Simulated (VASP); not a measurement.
# TaRu (P4/mmm) in VASP: a series of runs

TaRu is run at these levels: PBEsol+D3(BJ), LDA; tasks: single point.

Everything below comes from runs of VASP 6.6.1. Logs are shortened: lines on timing, memory, paths and dates and some standing lists are left out, and cuts for length are marked.

## 1. The cell of the first run

Symmetry: P4/mmm, No. 123, tetragonal system. Conventional cell: a = 3.005 Å, b = 3.005 Å, c = 3.347 Å, α = 90.00°, β = 90.00°, γ = 90.00°. Ta (site symmetry 4/mmm) has 8 Ru at 2.70 Å and 6 Ta at 3.00 to 3.35 Å within 3.6 Å. Within 3.6 Å of Ru (site symmetry 4/mmm) lie 8 Ta at 2.70 Å and 6 Ru at 3.00 to 3.35 Å.

## 2. Single point, PBEsol+D3(BJ)

INCAR

```
SYSTEM = TaRu
PREC = Accurate
ENCUT = 500
EDIFF = 1E-6
ISMEAR = -1
SIGMA = 0.1
LREAL = .False.
LASPH = .True.
NELM = 120
ALGO = Normal
ISIF = 2
LWAVE = .False.
LCHARG = .False.
GGA = PS
IVDW = 12
NBANDS = 20
GGA_COMPAT = .False.
```

KPOINTS

```
regular mesh
0
Gamma
  11 11 10
  0 0 0
```

POSCAR

```
TaRu
1.0
    3.0046796878      0.0000000000      0.0000000000
    0.0000000000      3.0046796878      0.0000000000
    0.0000000000      0.0000000000      3.3471322250
Ta Ru
1 1
Direct
    0.5000000000      0.5000000000      0.5000000000
    0.0000000000      0.0000000000      0.0000000000
```

Potentials or basis: VASP PAW PBE potentials, release 64 (Ta_pv, Ru_pv).

On the command line:

```console
> cat potpaw_PBE.64/Ta_pv/POTCAR potpaw_PBE.64/Ru_pv/POTCAR > POTCAR
> mpirun -np 1 vasp_std > vasp.out
```

OUTCAR:

```text
SYSTEM = TaRu
   PREC = Accurate
   ENCUT = 500
   EDIFF = 1E-6
   ISMEAR = -1
   LREAL = .False.
   LASPH = .True.
   NELM = 120
   ISIF = 2
   GGA = PS
   IVDW = 12
 IVDW          = 12

 ion  position               nearest neighbor table
   1  0.500  0.500  0.500-   2 2.70   2 2.70   2 2.70   2 2.70   2 2.70   2 2.70   2 2.70   2 2.70

   2  0.000  0.000  0.000-   1 2.70   1 2.70   1 2.70   1 2.70   1 2.70   1 2.70   1 2.70   1 2.70

  LATTYP: Found a simple tetragonal cell.
 ALAT       =     3.0046796878
 C/A-ratio  =     1.1139730596

  Lattice vectors:

 A1 = (   3.0046796878,   0.0000000000,   0.0000000000)
 A2 = (   0.0000000000,   3.0046796878,   0.0000000000)
 A3 = (   0.0000000000,   0.0000000000,   3.3471322250)

Analysis of symmetry for initial positions (statically):
=====================================================================
 Subroutine PRICEL returns:
 Original cell was already a primitive cell.

 Routine SETGRP: Setting up the symmetry group for a
 simple tetragonal supercell.

 Subroutine GETGRP returns: Found 16 space group operations
 (whereof 16 operations were pure point group operations)
 out of a pool of 16 trial point group operations.

The static configuration has the point symmetry D_4h.

Analysis of symmetry for dynamics (positions and initial velocities):
=====================================================================
 Subroutine PRICEL returns:
 Original cell was already a primitive cell.

 Routine SETGRP: Setting up the symmetry group for a
 simple tetragonal supercell.

 Subroutine GETGRP returns: Found 16 space group operations
 (whereof 16 operations were pure point group operations)
 out of a pool of 16 trial point group operations.

The dynamic configuration has the point symmetry D_4h.

 Subroutine INISYM returns: Found 16 space group operations
 (whereof 16 operations are pure point group operations),
 and found     1 'primitive' translations

----------------------------------------------------------------------------------------

                                     Primitive cell

  volume of cell :      30.2182

  direct lattice vectors                    reciprocal lattice vectors
     3.004679688  0.000000000  0.000000000     0.332814178  0.000000000  0.000000000
     0.000000000  3.004679688  0.000000000     0.000000000  0.332814178  0.000000000
     0.000000000  0.000000000  3.347132225     0.000000000  0.000000000  0.298763220

  length of vectors
     3.004679688  3.004679688  3.347132225     0.332814178  0.332814178  0.298763220

  position of ions in fractional coordinates (direct lattice)
     0.500000000  0.500000000  0.500000000
     0.000000000  0.000000000  0.000000000

  ion indices of the primitive-cell ions
   primitive index   ion index
                 1           1
                 2           2

----------------------------------------------------------------------------------------

 KPOINTS: regular mesh

Automatic generation of k-mesh.
 Grid dimensions read from file:
 generate k-points for:   11   11   10

 Generating k-lattice:

  Cartesian coordinates                     Fractional coordinates (reciprocal lattice)
     0.030255834  0.000000000  0.000000000     0.090909091  0.000000000  0.000000000
     0.000000000  0.030255834  0.000000000     0.000000000  0.090909091  0.000000000
     0.000000000  0.000000000  0.029876322     0.000000000  0.000000000  0.100000000

  Length of vectors
     0.030255834  0.030255834  0.029876322

  Shift w.r.t. Gamma in fractional coordinates (k-lattice)
     0.000000000  0.000000000  0.000000000

 Subroutine IBZKPT returns following result:
 ===========================================

 Found    126 irreducible k-points:

 Following reciprocal coordinates:
            Coordinates               Weight
  0.000000  0.000000  0.000000      1.000000
  0.090909  0.000000  0.000000      4.000000
  0.181818  0.000000  0.000000      4.000000
  0.272727  0.000000  0.000000      4.000000
  0.363636  0.000000  0.000000      4.000000
  0.454545  0.000000  0.000000      4.000000
[... 16 lines left out ...]
  0.090909  0.000000  0.100000      8.000000
  0.181818  0.000000  0.100000      8.000000
 [... further k-points ...]
   k-points           NKPTS =    126   k-points in BZ     NKDIM =    126   number of bands    NBANDS=     20
   number of dos      NEDOS =    301   number of ions     NIONS =      2
   total plane-waves  NPLWV =  13824
   dimension x,y,z NGX =    24 NGY =   24 NGZ =   24
   dimension x,y,z NGXF=    48 NGYF=   48 NGZF=   48
   ions per type =               1   1
   NGX,Y,Z   is equivalent  to a cutoff of  13.28, 13.28, 11.92 a.u.
   NGXF,Y,Z  is equivalent  to a cutoff of  26.56, 26.56, 23.84 a.u.
 SYSTEM =  TaRu
   PREC   = accura    normal or accurate (medium, high low for compatibility)
   ISTART =      0    job   : 0-new  1-cont  2-samecut
   ICHARG =      2    charge: 1-file 2-atom 10-const
   ISPIN  =      1    spin polarized calculation?
   LNONCOLLINEAR =      F non collinear calculations
   LSORBIT =      F    spin-orbit coupling
   LASPH  =      T    aspherical Exc in radial PAW
   ENCUT  =  500.0 eV  36.75 Ry    6.06 a.u.   5.48  5.48  6.10*2*pi/ulx,y,z
   NELM   =    120;   NELMIN=  2; NELMDL= -5     # of ELM steps
   EDIFF  = 0.1E-05   stopping-criterion for ELM
   LREAL  =      F    real-space projection
   EDIFFG = 0.1E-04   stopping-criterion for IOM
   NSW    =      0    number of steps for IOM
   IBRION =     -1    ionic relax: 0-MD 1-quasi-New 2-CG
   NFREE  =      0    steps in history (QN), initial steepest desc. (CG)
   ISIF   =      2    stress and relaxation
   ISYM   =      2    0-nonsym 1-usesym 2-fastsym
   POTIM  = 0.5000    time-step for ionic-motion
   TEBEG  =    0.0;   TEEND  =   0.0 temperature during run
   PSTRESS=    0.0 pullay stress
   NELECT =      25.0000    total number of electrons
   NUPDOWN=      -1.0000    fix difference up-down
   EMIN   =  10.00;   EMAX   =-10.00  energy-range for DOS
   EFERMI =   0.00;   METHOD = LEGACY
   ISMEAR =    -1;   SIGMA  =   0.10  broadening in eV -4-tet -1-fermi 0-gaus
   EFERMI_NEDOS =   21; number of points for ismear=-14 and -15
   IALGO  =     38    algorithm
   IMIX   =      4    mixing-type and parameters
     AMIX     =   0.40;   BMIX     =  1.00
     AMIX_MAG =   1.60;   BMIX_MAG =  1.00
  volume/ion in A,a.u.               =      15.11       101.96
  Fermi-wavevector in a.u.,A,eV,Ry     =   1.536851  2.904227 32.135749  2.361911
  Thomas-Fermi vector in A             =   2.643442
   LORBIT       =      0    0 simple, 1 ext, 2 COOP (PROOUT), +10 PAW based schemes
   GGA     = PS    functional components
   LHFCALC =     F    Hartree Fock is set to
   AEXX    =    0.0000 exact exchange contribution
   IVDW    =    12    specifies the selected vdW correction
   LEPSILON=     F    determine dielectric tensor
   LRPA    =     F    only Hartree local field effects (RPA)
 non-spin polarized calculation
  energy-cutoff  :      500.00
  volume of cell :       30.22
 maximum number of plane-waves:       789
 NGX is ok and might be reduce to    24
   NGX = 11   NGY = 11   NGZ = 13

 number of electron      24.9999991 magnetization

 Free energy of the ion-electron system (eV)
  ---------------------------------------------------
  ext. energy  EPLUGINS =         0.00000000
  ---------------------------------------------------
  free energy    TOTEN  =       -23.30724663 eV

  energy without entropy =      -23.24144714  energy(sigma->0) =      -23.27434689

 E-fermi :   9.7662     XC(G=0): -13.6530

 val. band max:        9.7610038945   @ k =   0.4545   0.0909   0.1000
 cond. band min:       9.7854792090   @ k =   0.2727   0.0000   0.2000
 fundamental gap:      0.0244753145
 Fermi energy:         9.7661634857

 k-point     1 :       0.0000    0.0000    0.0000
  band No.  band energies     occupation
      1     -33.2153      2.00000
      2     -33.1421      2.00000
      3     -33.1421      2.00000
      4     -24.9410      2.00000
      5     -24.7802      2.00000
      6     -24.7802      2.00000
[... 12 lines left out ...]
     19      19.5048      0.00000
     20      19.5048      0.00000

 k-point     2 :       0.0909    0.0000    0.0000
  band No.  band energies     occupation
      1     -33.2123      2.00000
      2     -33.1566      2.00000
      3     -33.1399      2.00000
      4     -24.9410      2.00000
      5     -24.8266      2.00000
      6     -24.7787      2.00000
[... 12 lines left out ...]
     19      18.8303      0.00000
     20      20.3010      0.00000

 k-point     3 :       0.1818    0.0000    0.0000
  band No.  band energies     occupation
      1     -33.2043      2.00000
      2     -33.1956      2.00000
      3     -33.1341      2.00000
      4     -24.9495      2.00000
      5     -24.9411      2.00000
      6     -24.7747      2.00000
[... 12 lines left out ...]
     19      19.8763      0.00000
     20      20.2275      0.00000

 k-point     4 :       0.2727    0.0000    0.0000
  band No.  band energies     occupation
      1     -33.2462      2.00000
      2     -33.1938      2.00000
      3     -33.1265      2.00000
      4     -25.1070      2.00000
      5     -24.9413      2.00000
      6     -24.7694      2.00000
[... 12 lines left out ...]
     19      20.2275      0.00000
     20      22.0855      0.00000

 k-point     5 :       0.3636    0.0000    0.0000
  band No.  band energies     occupation
      1     -33.2923      2.00000
      2     -33.1840      2.00000
      3     -33.1195      2.00000
      4     -25.2483      2.00000
      5     -24.9415      2.00000
      6     -24.7645      2.00000
[... 12 lines left out ...]
     19      20.2273      0.00000
     20      23.0941      0.00000
[... 353 lines left out ...]
      6     -24.8828      2.00000
[... 12 lines left out ...]
     19      20.2232      0.00000
     20      20.5329      0.00000

 k-point    22 :       0.0000    0.0000    0.1000
  band No.  band energies     occupation
      1     -33.2191      2.00000
      2     -33.1407      2.00000
      3     -33.1407      2.00000
      4     -24.9643      2.00000
      5     -24.7818      2.00000
      6     -24.7818      2.00000
[... 12 lines left out ...]
     19      20.3023      0.00000
     20      20.3023      0.00000

 k-point    23 :       0.0909    0.0000    0.1000
  band No.  band energies     occupation
      1     -33.2167      2.00000
      2     -33.1554      2.00000
      3     -33.1386      2.00000
      4     -24.9639      2.00000
      5     -24.8267      2.00000
      6     -24.7800      2.00000
[... 12 lines left out ...]
     19      19.6398      0.00000
     20      20.2287      0.00000

 k-point    24 :       0.1818    0.0000    0.1000
  band No.  band energies     occupation
      1     -33.2116      2.00000
      2     -33.1932      2.00000
      3     -33.1330      2.00000
      4     -24.9711      2.00000
      5     -24.9374      2.00000
      6     -24.7752      2.00000
[... 12 lines left out ...]
     19      19.3889      0.00000
     20      20.2295      0.00000

 [... further k-points ...]

------------------------ aborting loop because EDIFF is reached ----------------------------------------

 Edisp (eV)   -1.38161

 E8    (eV) :    -0.9904

  FORCE on cell =-STRESS in cart. coord.  units (eV):
  Direction    XX          YY          ZZ          XY          YZ          ZX
  --------------------------------------------------------------------------------------
  -------------------------------------------------------------------------------------
  Total       0.04596     0.04596     0.04886     0.00000    -0.00000     0.00000
  in kB       2.43707     2.43707     2.59050     0.00000    -0.00000     0.00000
  external pressure =        2.49 kB  Pullay stress =        0.00 kB

 VOLUME and BASIS-vectors are now :
 -----------------------------------------------------------------------------
  energy-cutoff  :      500.00
  volume of cell :       30.22
      direct lattice vectors                 reciprocal lattice vectors
     3.004679688  0.000000000  0.000000000     0.332814178  0.000000000  0.000000000
     0.000000000  3.004679688  0.000000000     0.000000000  0.332814178  0.000000000
     0.000000000  0.000000000  3.347132225     0.000000000  0.000000000  0.298763220

 POSITION                                       TOTAL-FORCE (eV/Angst)
 -----------------------------------------------------------------------------------
      1.50234      1.50234      1.67357         0.000000      0.000000      0.000000
      0.00000      0.00000      0.00000         0.000000      0.000000      0.000000
 -----------------------------------------------------------------------------------
    total drift:                                0.000000      0.000000     -0.000000

  FREE ENERGIE OF THE ION-ELECTRON SYSTEM (eV)
  ---------------------------------------------------
  free  energy   TOTEN  =       -24.6888583957 eV

  energy  without entropy=      -24.6230589092  energy(sigma->0) =      -24.65595865
```

Wall time 56 s (1 thread of Intel Xeon 8259CL, shared host); peak memory 0.2 GiB.

Results:

```yaml
Free_energy: -24.6889 eV
Pressure: 0.2 GPa
Band_gap_on_the_k_mesh: zero (an odd number of electrons rules out a gap without spin polarisation)
Dispersion_energy_per_atom: -0.691 eV
```

Levels at points of the mesh, in eV from the Fermi level:
```csv
k point,band 8,band 9,band 10,band 11,band 12,band 13,band 14,band 15,band 16,band 17
"(0.00, 0.00, 0.00)",-6.22,-5.97,-2.49,-2.49,-1.54,0.44,1.91,4.61,4.74,4.74
"(0.00, 0.00, 0.50)",-4.97,-4.15,-2.72,-1.88,-1.88,-0.83,0.08,0.86,0.86,3.20
```

Caveat: the PAW data sets were made with another functional, which shifts forces and pressure a little; spin-orbit coupling is left out, which moves the levels of the heavy elements.

## 3. Single point, LDA

This run uses another cell than the first one, of 15.19 Å³/atom.

INCAR

```
SYSTEM = TaRu
ALGO = Normal
EDIFF = 1E-6
ENCUT = 500
GGA = CA
GGA_COMPAT = .False.
ISIF = 2
ISMEAR = -1
LASPH = .True.
LCHARG = .False.
LREAL = .False.
LWAVE = .False.
NBANDS = 20
NELM = 120
PREC = Accurate
SIGMA = 0.1
```

KPOINTS

```
k-points
0
Gamma
  11 11 10
  0 0 0
```

POSCAR

```
TaRu
1.0
    3.0066044396      0.0000000000      0.0000000000
    0.0000000000      3.0066044396      0.0000000000
    0.0000000000      0.0000000000      3.3601751557
Ta Ru
1 1
Direct
    0.5000000000      0.5000000000      0.5000000000
    0.0000000000      0.0000000000      0.0000000000
```

Potentials or basis: VASP PAW LDA potentials, release 64 (Ta_pv, Ru_pv).

On the command line:

```console
> cat potpaw_LDA.64/Ta_pv/POTCAR potpaw_LDA.64/Ru_pv/POTCAR > POTCAR
> mpirun -np 1 vasp_std > vasp.out
```

Wall time 81 s (1 thread of Intel Xeon 8259CL, shared host); peak memory 0.19 GiB.

The run converged. Its results:

```yaml
Free_energy: -24.0957 eV
Pressure: 1.1 GPa
Band_gap_on_the_k_mesh: zero (an odd number of electrons rules out a gap without spin polarisation)
```

Levels at points of the mesh, in eV from the Fermi level:
```
           k point  band 8  band 9  band 10  band 11  band 12  band 13  band 14  band 15  band 16  band 17
(0.00, 0.00, 0.00)   -6.16   -5.91    -2.46    -2.46    -1.50     0.41     1.90     4.56     4.70     4.70
(0.00, 0.00, 0.50)   -4.89   -4.10    -2.70    -1.83    -1.83    -0.79     0.08     0.86     0.86     3.10
```

Caveat: spin-orbit coupling is left out, which moves the levels of the heavy elements.
